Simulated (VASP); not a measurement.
# VSe2 with rev-vdW-DF2 + U: from relaxation to properties

What structure does VSe2 take at this level, and what are its properties? The steps: magnetic order: ferromagnetic, magnetic order: antiferromagnetic, q = (0, 0, 1/2), magnetic order: antiferromagnetic, q = (1/2, 1/2, 1/2), magnetic order: antiferromagnetic, q = (1/2, 1/2, 0), the orders side by side, full relaxation (rev-vdW-DF2 + U), second relaxation, single point with fields (rev-vdW-DF2 + U), band structure (rev-vdW-DF2 + U), total and projected DOS (rev-vdW-DF2 + U) and vibrations at Γ (rev-vdW-DF2 + U). The start is a cell from a database of measured crystal structures.

Program: VASP 6.6.1. Level of theory: rev-vdW-DF2, DFT+U (V d 4 eV), spin-polarised from a ferromagnetic start (one magnetic atom a cell); plane waves and PAW (V_sv, Se), in the first sound run; inputs show where later runs differ. Results are calculated unless marked as measured.

The database entry behind the starting cell differs from later determinations by our own check (c about 0.5 % long), so it need not match the best structure at ambient conditions.

## 1. The starting structure

It takes space group P-3m1 (No. 164, trigonal). Conventional cell: a = 3.355 Å, b = 3.355 Å, c = 6.134 Å, α = 90.00°, β = 90.00°, γ = 120.00°. V has 6 Se at 2.47 Å nearest. Nearest to Se lie 3 V at 2.47 Å. Farther neighbours and most contacts between anions are not listed.

As a file:

```xyz
3
Lattice="3.3550 0.0000 0.0000 -1.6775 2.9055 0.0000 0.0000 0.0000 6.1340" Properties=species:S:1:pos:R:3 pbc="T T T"
V     0.0000    0.0000    0.0000
Se    0.0000    1.9370    1.5335
Se    1.6775    0.9685    4.6005
```

## 2. Magnetic order: ferromagnetic

The properties of a magnet depend on its order, so a few collinear patterns are compared first on the cell as listed, beginning with all moments parallel. rev-vdW-DF2 revises the exchange of vdW-DF2 for solids. LUSE_VDW switches on a nonlocal correlation term for dispersion. A Hubbard U penalises fractional filling of the localised shell, which semilocal functionals favour.

The input, INCAR:

```
SYSTEM = VSe2
PREC = Accurate
ENCUT = 400
EDIFF = 1E-06
NELM = 100
ISMEAR = 0
SIGMA = 0.05
LREAL = .FALSE.
ALGO = Normal
GGA = MK
AGGAC = 0
LUSE_VDW = .TRUE.
PARAM1 = 0.1234
PARAM2 = 0.711357
ZAB_VDW = -1.8867
LASPH = .TRUE.
NBANDS = 22
ISPIN = 2
MAGMOM = 2 0 0
LDAU = .TRUE.
LDAUTYPE = 2
LDAUL = 2 -1
LDAUU = 4 0
LDAUJ = 0 0
LDAUPRINT = 1
LMAXMIX = 4
LORBIT = 11
LWAVE = .FALSE.
LCHARG = .FALSE.
KPAR = 8
ISIF = 2
```

The input, POSCAR:

```
VSe2
1.0
    3.3550000000      0.0000000000      0.0000000000
   -1.6775000000      2.9055152297      0.0000000000
    0.0000000000      0.0000000000      6.1340000000
V Se
1 2
Direct
    0.0000000000      0.0000000000      0.0000000000
    0.3333333333      0.6666666667      0.2500000000
    0.6666666667      0.3333333333      0.7500000000
```

The input, KPOINTS:

```
Automatic mesh
0
Gamma
8 8 4
0 0 0
```

The projector-augmented-wave data sets are V_sv and Se (PBE family, release 64).

Started as:

```
> mpirun -np 8 vasp_std
```

Log:

```text
[banner, memory and clock lines left out]
running    8 mpi-ranks, on    1 nodes
 distrk:  each k-point on    1 cores,    8 groups
 distr:  one band on    1 cores,    1 groups

 POSCAR found type information on POSCAR V Se
 POSCAR found :  2 types and       3 ions
|                                                                             |
|           W    W    AA    RRRRR   N    N  II  N    N   GGGG   !!!           |
|           W    W   A  A   R    R  NN   N  II  NN   N  G    G  !!!           |
|           W    W  A    A  R    R  N N  N  II  N N  N  G       !!!           |
|           W WW W  AAAAAA  RRRRR   N  N N  II  N  N N  G  GGG   !            |
|           WW  WW  A    A  R   R   N   NN  II  N   NN  G    G                |
|           W    W  A    A  R    R  N    N  II  N    N   GGGG   !!!           |
|                                                                             |
|     For optimal performance we recommend to set                             |
|       NCORE = 2 up to number-of-cores-per-socket                            |
|     NCORE specifies how many cores store one orbital (NPAR=cpu/NCORE).      |
|     This setting can greatly improve the performance of VASP for DFT.       |
|     The default, NCORE=1 might be grossly inefficient on modern             |
|     multi-core architectures or massively parallel machines. Do your        |
|     Unfortunately you need to use the default for GW and RPA                |
|     calculations (for HF NCORE is supported but not extensively tested      |
|     yet).                                                                   |
|                                                                             |

|                                                                             |
|               ----> ADVICE to this user running VASP <----                  |
|                                                                             |
|     You have switched on vdW-DFT.                                           |
|     This routine was written and supplied by Jiri Klimes. We recommend      |
|     that you carefully read and cite the following publications:            |
|       J. Klimes, D.R. Bowler, A. Michelides                                 |
|          J. Phys.: Cond Matt. 22 022201 (2010)                              |
|       J. Klimes, D.R. Bowler, A. Michelides                                 |
|          Phys. Rev. B. 83, 195131 (2011)                                    |
|     and references therein.                                                 |
|                                                                             |

|                                                                             |
|               ----> ADVICE to this user running VASP <----                  |
|                                                                             |
|     You enforced a specific xc type in the INCAR file but a different       |
|     [... a line on the potential file left out ...]
|     I HOPE YOU KNOW WHAT YOU ARE DOING!                                     |
|                                                                             |

 LDA part: xc-table for (Slater+PW92), standard interpolation
 POSCAR, INCAR and KPOINTS ok, starting setup
 FFT: planning ... GRIDC
 FFT: planning ... GRID_SOFT
 FFT: planning ... GRID
 WAVECAR not read
 entering main loop
       N       E                     dE             d eps       ncg     rms          rms(c)
DAV:   1     0.180145787787E+03    0.18015E+03   -0.10357E+04  3192   0.882E+02
DAV:   2    -0.315336203799E+01   -0.18330E+03   -0.17704E+03  3466   0.274E+02
DAV:   3    -0.116442714713E+02   -0.84909E+01   -0.84299E+01  3742   0.591E+01
DAV:   4    -0.117170494694E+02   -0.72778E-01   -0.72746E-01  3442   0.594E+00
DAV:   5    -0.117175241175E+02   -0.47465E-03   -0.47462E-03  3770   0.526E-01    0.213E+01
DAV:   6    -0.135182457767E+02   -0.18007E+01   -0.60927E+01  3224   0.466E+01    0.241E+01
DAV:   7    -0.938910687896E+01    0.41291E+01   -0.64461E+01  3436   0.482E+01    0.877E+00
DAV:   8    -0.885469228492E+01    0.53441E+00   -0.26416E+00  3416   0.944E+00    0.343E+00
DAV:   9    -0.885974848818E+01   -0.50562E-02   -0.62740E-01  3440   0.377E+00    0.161E+00
DAV:  10    -0.888416744443E+01   -0.24419E-01   -0.11165E-01  3518   0.146E+00    0.968E-01
DAV:  11    -0.890523189423E+01   -0.21064E-01   -0.12765E-01  3434   0.163E+00    0.673E-01
DAV:  12    -0.891771178701E+01   -0.12480E-01   -0.57156E-02  3526   0.846E-01    0.466E-01
DAV:  13    -0.892444941894E+01   -0.67376E-02   -0.30194E-02  3604   0.650E-01    0.291E-01
DAV:  14    -0.892862837273E+01   -0.41790E-02   -0.24636E-02  3514   0.591E-01    0.147E-01
DAV:  15    -0.892932726226E+01   -0.69889E-03   -0.10918E-03  3442   0.215E-01    0.776E-02
DAV:  16    -0.892962425942E+01   -0.29700E-03   -0.25687E-03  3484   0.188E-01    0.509E-02
DAV:  17    -0.892972281181E+01   -0.98552E-04   -0.20592E-04  3400   0.940E-02    0.194E-02
DAV:  18    -0.892973058260E+01   -0.77708E-05   -0.24246E-05  3500   0.241E-02    0.118E-02
DAV:  19    -0.892972986553E+01    0.71708E-06   -0.93451E-06  2806   0.127E-02
   1 F= -.89297299E+01 E0= -.89293243E+01  d E =-.811149E-03  mag=     1.0626
```

Run time: 71 s. Hardware: 8 MPI ranks of AMD EPYC 7R43, shared host; peak memory 2.8 GiB; 9.3 min of CPU time.

Lines that name or quote the potential files are left out of all logs, and their timing lines are given in words.

Parts of OUTCAR (step 2):

```text
ion  position               nearest neighbor table
   1  0.000  0.000  0.000-   2 2.47   3 2.47   3 2.47   2 2.47   3 2.47   2 2.47
   2  0.333  0.667  0.250-   1 2.47   1 2.47   1 2.47
   3  0.667  0.333  0.750-   1 2.47   1 2.47   1 2.47

  LATTYP: Found a hexagonal cell.
 ALAT       =     3.3550000000
 C/A-ratio  =     1.8283159463

 Subroutine GETGRP returns: Found 12 space group operations
 (whereof 12 operations were pure point group operations)

The static configuration has the point symmetry D_3d.

 Found     35 irreducible k-points:

   k-points           NKPTS =     35   k-points in BZ     NKDIM =     35   number of bands    NBANDS=     22

   dimension x,y,z NGX =    24 NGY =   24 NGZ =   40
   dimension x,y,z NGXF=    48 NGYF=   48 NGZF=   80

   ENCUT  =  400.0 eV  29.40 Ry    5.42 a.u.   5.47  5.47 10.00*2*pi/ulx,y,z

   NELECT =      25.0000    total number of electrons

 k-points in reciprocal lattice and weights: Automatic mesh
   0.00000000  0.00000000  0.00000000       0.004
   0.12500000  0.00000000  0.00000000       0.023
   0.25000000  0.00000000  0.00000000       0.023
   0.37500000 -0.00000000  0.00000000       0.023
   0.50000000  0.00000000  0.00000000       0.012
   0.12500000  0.12500000  0.00000000       0.023
   0.25000000  0.12500000  0.00000000       0.047
   0.37500000  0.12500000  0.00000000       0.047
   0.25000000  0.25000000  0.00000000       0.023
[...]
0.25000000  0.25000000  0.50000000       0.023
   0.37500000  0.25000000  0.50000000       0.023

atom =   1  type =  1  l = 2

 onsite density matrix

spin component  1

  0.2713 -0.0000  0.0000 -0.0623 -0.0000
 -0.0000  0.3866 -0.0000 -0.0000 -0.0623
  0.0000 -0.0000  0.8302 -0.0000  0.0000
 -0.0623 -0.0000 -0.0000  0.3866  0.0000
 -0.0000 -0.0623  0.0000  0.0000  0.2713

spin component  2

  0.1619 -0.0000  0.0000 -0.0979 -0.0000
 -0.0000  0.2305 -0.0000 -0.0000 -0.0979
  0.0000 -0.0000  0.0555  0.0000  0.0000
 -0.0979 -0.0000  0.0000  0.2305  0.0000
 -0.0000 -0.0979  0.0000  0.0000  0.1619

 occupancies and eigenvectors

  o =  0.0555  v =  0.0000  0.0000  0.0000  0.0000  0.0000  0.0000  0.0000 -1.0000  0.0000  0.0000      0.0000  0.0000  0.0000  0.0000  0.0000  0.0000  0.0000  0.0000  0.0000  0.0000
  o =  0.0925  v =  0.0000  0.0000  0.0000  0.0000  0.0000  0.8156  0.0000  0.0000  0.5786  0.0001      0.0000  0.0000  0.0000  0.0000  0.0000  0.0000  0.0000  0.0000  0.0000  0.0000
  o =  0.0925  v =  0.0000  0.0000  0.0000  0.0000  0.0000  0.0001 -0.5786 -0.0000  0.0000 -0.8156      0.0000  0.0000  0.0000  0.0000  0.0000  0.0000  0.0000  0.0000  0.0000  0.0000
  o =  0.2440  v =  0.9163  0.0000 -0.0000  0.4005  0.0001  0.0000  0.0000  0.0000  0.0000  0.0000      0.0000  0.0000  0.0000  0.0000  0.0000  0.0000  0.0000  0.0000  0.0000  0.0000
  o =  0.2440  v = -0.0001  0.4005 -0.0000 -0.0000  0.9163  0.0000  0.0000  0.0000  0.0000  0.0000      0.0000  0.0000  0.0000  0.0000  0.0000  0.0000  0.0000  0.0000  0.0000  0.0000
  o =  0.3000  v =  0.0000  0.0000  0.0000  0.0000  0.0000 -0.5786 -0.0001  0.0000  0.8156  0.0000      0.0000  0.0000  0.0000  0.0000  0.0000  0.0000  0.0000  0.0000  0.0000  0.0000
  o =  0.3000  v =  0.0000  0.0000  0.0000  0.0000  0.0000  0.0000 -0.8156  0.0000 -0.0001  0.5786      0.0000  0.0000  0.0000  0.0000  0.0000  0.0000  0.0000  0.0000  0.0000  0.0000
  o =  0.4138  v = -0.4005 -0.0001 -0.0000  0.9163  0.0001  0.0000  0.0000  0.0000  0.0000  0.0000      0.0000  0.0000  0.0000  0.0000  0.0000  0.0000  0.0000  0.0000  0.0000  0.0000
  o =  0.4138  v = -0.0001  0.9163  0.0000  0.0001 -0.4005  0.0000  0.0000  0.0000  0.0000  0.0000      0.0000  0.0000  0.0000  0.0000  0.0000  0.0000  0.0000  0.0000  0.0000  0.0000
  o =  0.8302  v =  0.0000 -0.0000  1.0000 -0.0000  0.0000  0.0000  0.0000  0.0000  0.0000  0.0000      0.0000  0.0000  0.0000  0.0000  0.0000  0.0000  0.0000  0.0000  0.0000  0.0000

 average (electrostatic) potential at core
       1 -75.9480       2 -52.7441       3 -52.7441

 E-fermi :   5.5736

 spin component 1
 k-point     1 :       0.0000    0.0000    0.0000
  band No.  band energies     occupation
    ...
      9       2.7124      1.00000
     10       3.3829      1.00000
     11       5.1202      1.00000
     12       5.1202      1.00000
     13       5.1468      1.00000
     14       6.3349      0.00000
     15       6.3349      0.00000
     16       8.5173      0.00000
     17       8.5173      0.00000
     18      11.5005      0.00000
    ...

 k-point     2 :       0.1250    0.0000    0.0000
  band No.  band energies     occupation
    ...
      9       2.7654      1.00000
     10       3.3008      1.00000
     11       4.3773      1.00000
     12       4.7567      1.00000
     13       5.2228      1.00000
     14       5.9195      0.00000
     15       6.4793      0.00000
     16       7.8511      0.00000
     17       8.3902      0.00000
     18      12.2291      0.00000
    ...

 k-point     3 :       0.2500    0.0000    0.0000
  band No.  band energies     occupation
    ...
      9       2.1167      1.00000
     10       2.8266      1.00000
     11       3.6474      1.00000
     12       4.2971      1.00000
     13       4.4513      1.00000
     14       5.7262      0.00001
     15       6.3470      0.00000
     16       7.8264      0.00000
     17       8.3770      0.00000
     18      12.4572      0.00000
    ...

 k-point     4 :       0.3750   -0.0000    0.0000
  band No.  band energies     occupation
    ...
      9       1.1794      1.00000
     10       2.7473      1.00000
     11       3.0817      1.00000
     12       3.7461      1.00000
     13       4.1708      1.00000
     14       5.7362      0.00000
     15       6.0295      0.00000
     16       7.9846      0.00000
     17       8.5019      0.00000
     18      11.8008      0.00000
    ...

 k-point     5 :       0.5000    0.0000    0.0000
  band No.  band energies     occupation
    ...
      9       1.8253      1.00000
     10       2.4345      1.00000
     11       2.6754      1.00000
     12       3.6700      1.00000
     13       4.1887      1.00000
     14       5.7453      0.00000
     15       5.8949      0.00000
     16       7.7927      0.00000
     17       8.5572      0.00000
     18      11.6128      0.00000
    ...

 k-point     6 :       0.1250    0.1250    0.0000
  band No.  band energies     occupation
    ...
      9       2.5888      1.00000
     10       2.8363      1.00000
     11       3.7976      1.00000
     12       3.9934      1.00000
     13       4.8682      1.00000
     14       5.8791      0.00000
     15       6.4310      0.00000
     16       7.7272      0.00000
     17       8.1107      0.00000
     18      12.9546      0.00000
    ...

Total vdW correction in eV:      3.6946186

  Total        3.1648514      3.1648514      1.8933034      0.0000000      0.0000000      0.0000000
  in kB       84.8016799     84.8016799     50.7307579      0.0000000      0.0000000      0.0000000
  external PRESSURE =      73.4447059 kB  Pullay stress =       0.0000000 kB

  energy-cutoff  :      400.00
  volume of cell :       59.79
      direct lattice vectors                 reciprocal lattice vectors
     3.355000000  0.000000000  0.000000000     0.298062593  0.172086518  0.000000000
    -1.677500000  2.905515230  0.000000000     0.000000000  0.344173037  0.000000000
     0.000000000  0.000000000  6.134000000     0.000000000  0.000000000  0.163025758

 POSITION                                       TOTAL-FORCE (eV/Angst)
 -----------------------------------------------------------------------------------
      0.00000      0.00000      0.00000         0.000000      0.000000      0.000000
     -0.00000      1.93701      1.53350         0.000000      0.000000      0.600747
      1.67750      0.96851      4.60050        -0.000000      0.000000     -0.600747
 -----------------------------------------------------------------------------------
    total drift:                               -0.000000      0.000000     -0.000000

  FREE ENERGIE OF THE ION-ELECTRON SYSTEM (eV)
  ---------------------------------------------------
  free  energy   TOTEN  =        -8.9297298655 eV

  energy  without entropy=       -8.9289187160  energy(sigma->0) =       -8.92932429

Total vdW correction in eV:      3.6945936

 total charge
# of ion       s       p       d       tot
------------------------------------------
    1        2.258   6.238   2.960  11.456
    2        1.483   2.367   0.047   3.897
    3        1.483   2.367   0.047   3.897
--------------------------------------------------
tot          5.224  10.973   3.054  19.250

 magnetization (x)
# of ion       s       p       d       tot
------------------------------------------
    1        0.017   0.007   1.301   1.325
    2       -0.004  -0.136   0.005  -0.135
    3       -0.004  -0.136   0.005  -0.135
--------------------------------------------------
tot          0.009  -0.266   1.311   1.055

[... 6 further parts left out ...]
```

The k-mesh is coarse for a metal. The PAW data sets were made with PBE, which is usual practice but a small mismatch for other functionals. At this level the cell is under a pressure of 7.3 GPa, so at these settings it is away from equilibrium.

This step gave:

```yaml
scf_cycles: 19
electrons: 25
bands: 22
irreducible_k_points: 35
symmetry_operations: 12
free_energy_toten: -8.930 eV
energy_at_zero_smearing: -8.929 eV
fermi_energy: 5.574 eV
pressure: 7.344 GPa
moment_of_the_cell_from_the_last_line_of_the_log: 1.063 μB
metallic: yes
```

Spin moment in the PAW sphere by atom:

```
atom  spin moment in the PAW sphere (μB)
  V1                                1.32
 Se2                               -0.14
 Se3                               -0.14
```

Force by atom:

```
atom  x (eV/Å)  y (eV/Å)  z (eV/Å)   size
  V1     0.000     0.000     0.000  0.000
 Se2     0.000     0.000     0.601  0.601
 Se3     0.000     0.000    -0.601  0.601
```

The run ends ferromagnetic with a largest moment of 1.32 μB, and the mesh shows no gap.

[end of part 1 of 9]

[Lines on the potential files, build, host, timing and source positions are cut from VASP's logs without a mark.]

[Logs are printed without paths, hosts, clocks, repeated set-up lines and the standing remarks that a program may print on its own settings, such as how far it seeks lower states.]

[Hosts, paths, dates, database ids (printed as entryN), source tags and the programs' standing remarks are cut or masked in the printed files.]

[A measured line is paired with the nearest computed mode of its activity, which favours agreement.]

[In band tables of VASP the shares of atoms and orbitals are scaled to a sum of 1 inside the atoms' spheres.]
